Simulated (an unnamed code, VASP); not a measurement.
# Al2O3 (Corundum): VASP beside the unnamed code, part 2 of 2

Aim: how closely do two programs agree when they are given the same cell, functional and k mesh? The cell is taken from a series of runs on this material, whose earlier steps may have relaxed, scaled, displaced or heated it; both programs get it as it stands. Other levels of theory on this material are compared in a session of their own.

VASP 6.6.1 and the unnamed code.

So far. Step 2 (VASP: single point, PBE): The run ends at a pressure of -9.99 GPa, with forces up to 0.028 eV/Å.

## 5. VASP: single point, r2SCAN

Level of this step: r2SCAN; plane waves and PAW (Al, O) (VASP).

With cell and atoms fixed, the geometry can't cause a difference; cores, projectors, grids and the points listed under the comparison can. The cell compared in this pair holds 78.22 Å³, against 91.82 Å³ for the pair before.

Input file INCAR:

```
SYSTEM = Al2O3
PREC = Accurate
ENCUT = 580
EDIFF = 1E-06
NELM = 120
ISMEAR = 0
SIGMA = 0.01
LREAL = .FALSE.
ALGO = Normal
METAGGA = R2SCAN
LASPH = .TRUE.
NBANDS = 34
LORBIT = 11
LWAVE = .FALSE.
LCHARG = .FALSE.
ISIF = 2
GGA_COMPAT = .FALSE.
EFERMI = MIDGAP
LMIXTAU = .TRUE.
KPAR = 2
```

Input file POSCAR:

```
Al2O3
1.0
    2.3150045536      1.3365685022      4.2131251167
   -2.3150045536      1.3365685022      4.2131251167
    0.0000000000     -2.6731370044      4.2131251167
Al O
4 6
Direct
    0.3516197857      0.3516197857      0.3516197857
    0.1483802143      0.1483802143      0.1483802143
    0.6483802143      0.6483802143      0.6483802143
    0.8516197857      0.8516197857      0.8516197857
    0.5573070338      0.9426929662      0.2500000000
    0.2500000000      0.5573070338      0.9426929662
    0.9426929662      0.2500000000      0.5573070338
    0.4426929662      0.0573070338      0.7500000000
    0.7500000000      0.4426929662      0.0573070338
    0.0573070338      0.7500000000      0.4426929662
```

Input file KPOINTS:

```
Automatic mesh
0
Gamma
6 6 6
0 0 0
```

The projector-augmented-wave data sets are Al and O (PBE family, release 64).

On the command line:

```sh
> mpirun -np 2 vasp_std
```

Numbers of over 12 decimals in the logs are rounded to 6 here.

What it wrote:

```text
[banner, memory and clock lines left out]
running    2 mpi-ranks, on    1 nodes
[...]
|                                                                             |
|               ----> ADVICE to this user running VASP <----                  |
|                                                                             |
|     You enforced a specific xc type in the INCAR file but a different       |
|     [... a line on the potential file left out ...]
|     I HOPE YOU KNOW WHAT YOU ARE DOING!                                     |
|                                                                             |

 LDA part: xc-table for (None), standard interpolation
 POSCAR, INCAR and KPOINTS ok, starting setup
[...]
entering main loop
       N       E                     dE             d eps       ncg     rms          rms(c)
DAV:   1     0.227863851524E+03    0.22786E+03   -0.28467E+04  2176   0.153E+03
DAV:   2    -0.104117766594E+03   -0.33198E+03   -0.32255E+03  2740   0.324E+02
DAV:   3    -0.117130993272E+03   -0.13013E+02   -0.12978E+02  2806   0.654E+01
DAV:   4    -0.117229556306E+03   -0.98563E-01   -0.98514E-01  2728   0.647E+00
[...]
DAV:  21    -0.958052230328E+02    0.10230E-04   -0.19698E-05  2636   0.261E-02    0.336E-02
DAV:  22    -0.958052241903E+02   -0.11575E-05   -0.33291E-06  2240   0.118E-02    0.189E-02
DAV:  23    -0.958052242420E+02   -0.51665E-07   -0.58356E-07  1202   0.486E-03
   1 F= -.95805224E+02 E0= -.95805224E+02  d E =0.000000E+00
```

From OUTCAR (step 5):

```text
  Total       12.0119673     12.0119673     11.4406788     -0.0000000      0.0000000      0.0000000
  in kB      246.0515160    246.0515160    234.3493185     -0.0000000      0.0000000      0.0000000
  external PRESSURE =     242.1507835 kB  Pullay stress =       0.0000000 kB

 POSITION                                       TOTAL-FORCE (eV/Angst)
 -----------------------------------------------------------------------------------
      0.00000      0.00000      4.44425        -0.000000     -0.000000     -0.024190
      0.00000      0.00000      1.87543        -0.000000     -0.000000      0.024190
      0.00000      0.00000      8.19512        -0.000000     -0.000000      0.024190
      0.00000      0.00000     10.76394        -0.000000     -0.000000     -0.024190
     -0.89217      1.33657      7.37297        -0.018870     -0.000000      0.000000
     -0.71142     -1.44093      7.37297         0.009435     -0.016342     -0.000000
      1.60359      0.10436      7.37297         0.009435      0.016342     -0.000000
      0.89217     -1.33657      5.26641         0.018870     -0.000000      0.000000
      0.71142      1.44093      5.26641        -0.009435      0.016342     -0.000000
     -1.60359     -0.10436      5.26641        -0.009435     -0.016342     -0.000000
 -----------------------------------------------------------------------------------
    total drift:                                0.000000      0.000000      0.000000

  FREE ENERGIE OF THE ION-ELECTRON SYSTEM (eV)
  ---------------------------------------------------
  free  energy   TOTEN  =       -95.8052242420 eV

  energy  without entropy=      -95.8052242420  energy(sigma->0) =      -95.80522424

[... 1 part as in an earlier step ...]

[... 2 further parts left out ...]
[key lines of the parts left out:]
E-fermi :  10.8475
```

The run ends at a pressure of 24.22 GPa, with forces up to 0.024 eV/Å.

## 6. The unnamed code: single point, r2SCAN

The same cell, functional and mesh now go to the unnamed code.

The cell is taken from a series of runs on this material, whose earlier steps may have relaxed, scaled, displaced or heated it; both programs get it as it stands.

Input file input.yaml:

```yaml
crystal:
  lattice:
    - [2.3150045536, 1.3365685022, 4.2131251167]
    - [-2.3150045536, 1.3365685022, 4.2131251167]
    - [0.0, -2.6731370044, 4.2131251167]
  atoms:
    - { symbol: Al, position: [0.3516197857, 0.3516197857, 0.3516197857] }
    - { symbol: Al, position: [0.1483802143, 0.1483802143, 0.1483802143] }
    - { symbol: Al, position: [0.6483802143, 0.6483802143, 0.6483802143] }
    - { symbol: Al, position: [0.8516197857, 0.8516197857, 0.8516197857] }
    - { symbol: O, position: [0.5573070338, 0.9426929662, 0.25] }
    - { symbol: O, position: [0.25, 0.5573070338, 0.9426929662] }
    - { symbol: O, position: [0.9426929662, 0.25, 0.5573070338] }
    - { symbol: O, position: [0.4426929662, 0.0573070338, 0.75] }
    - { symbol: O, position: [0.75, 0.4426929662, 0.0573070338] }
    - { symbol: O, position: [0.0573070338, 0.75, 0.4426929662] }
kpoints:
  mp_grid: { grid: [6, 6, 6] }
hamiltonian:
  xc: r2scan
scf:
  occupations: { method: fixed }
  n_extra_bands: 7
  lower_state_search: "off"
  convergence: { dr2_threshold: 1.0e-09 }
output:
  eigenvalues: true
basis:
  ecutwfc: 650
```

On the command line:

```sh
> dft run input.yaml --threads 20 --pin off --max-ram 73728MiB --backend cpu --events-out ev --progress --plain --runs-dir out
```

What it wrote:

```text
[...]
Crystal: 10 atoms, lattice volume = 78.217 Å³
Basis set: ecut = 650 eV, 2957 PW (Γ), exchange–correlation on 180×180×180 points (64 copies of the dense FFT grid, shifted against one another)
Bands: 31, of which v1, the nominal top of the filled ones, is band 24 counted from 1 (23 counted from 0)
Symmetry: 12 space group operations
[...]
k-points: 32 of 216
[...]
--- Band table (eV; the first three rows and the last of 32) ---
  k-point 0: bands = [... 20 lower, 7.8378, 8.3858, 8.3858, 8.4684, 16.7015, 19.2760, 21.5596, 21.8416, ... 3 higher]
  k-point 1: bands = [... 20 lower, 7.6356, 8.0476, 8.3319, 8.3913, 17.3173, 19.8248, 20.8874, 21.4039, ... 3 higher]
  k-point 2: bands = [... 20 lower, 7.4678, 7.7975, 8.1526, 8.2192, 18.6317, 20.2127, 20.3550, 21.0337, ... 3 higher]
  k-point 31: bands = [... 20 lower, 7.9874, 7.9874, 7.9874, 7.9874, 19.0090, 19.0090, 21.4022, 21.4022, ... 3 higher]
[key lines of the parts left out:]
SCF converged after 8 iterations
Free energy (F): -5590.160315 eV
Fermi energy:    8.468443 eV
```

Run time: 2.1 s. Hardware: 20 threads of Arm Neoverse V2, shared host; peak memory 1.3 GiB.

## 7. Side by side

What differs besides the data sets and the points named for the pairs above, as far as they apply: VASP keeps PBE cores, the unnamed code makes them for the functional; the cutoff is 650 eV in the unnamed code and 580 eV in VASP. Total energies have different zeros and are not compared.

The two programs side by side:

```tsv
quantity	unnamed code	VASP	difference
gap on the k mesh (eV)	8.233	8.256	-0.023
```

A gap on the mesh is an upper bound, since the band edges may lie between its points.

## 8. Outcome

```
difference in gap on the k mesh (single point, PBE)    : 0.0059 eV
difference in gap on the k mesh (single point, r2SCAN) : -0.023 eV
```

**Reading.** The difference in gap on the k mesh is -0.023 eV (single point, r2SCAN), within the 0.08 eV picked in this series as the mark of a large difference. 6 further pairs of this series are not shown here. How closely two codes agree says nothing of how well the functional describes the real material.

[Lines on the potential files, build, host, timing and source positions are cut from VASP's logs without a mark.]

[Logs are printed without paths, hosts, clocks, repeated set-up lines and the standing remarks that a program may print on its own settings, such as how far it seeks lower states.]

[Hosts, paths, dates, database ids (printed as entryN), source tags and the programs' standing remarks are cut or masked in the printed files.]

[VASP runs that did not converge can be left out without a line of their own.]
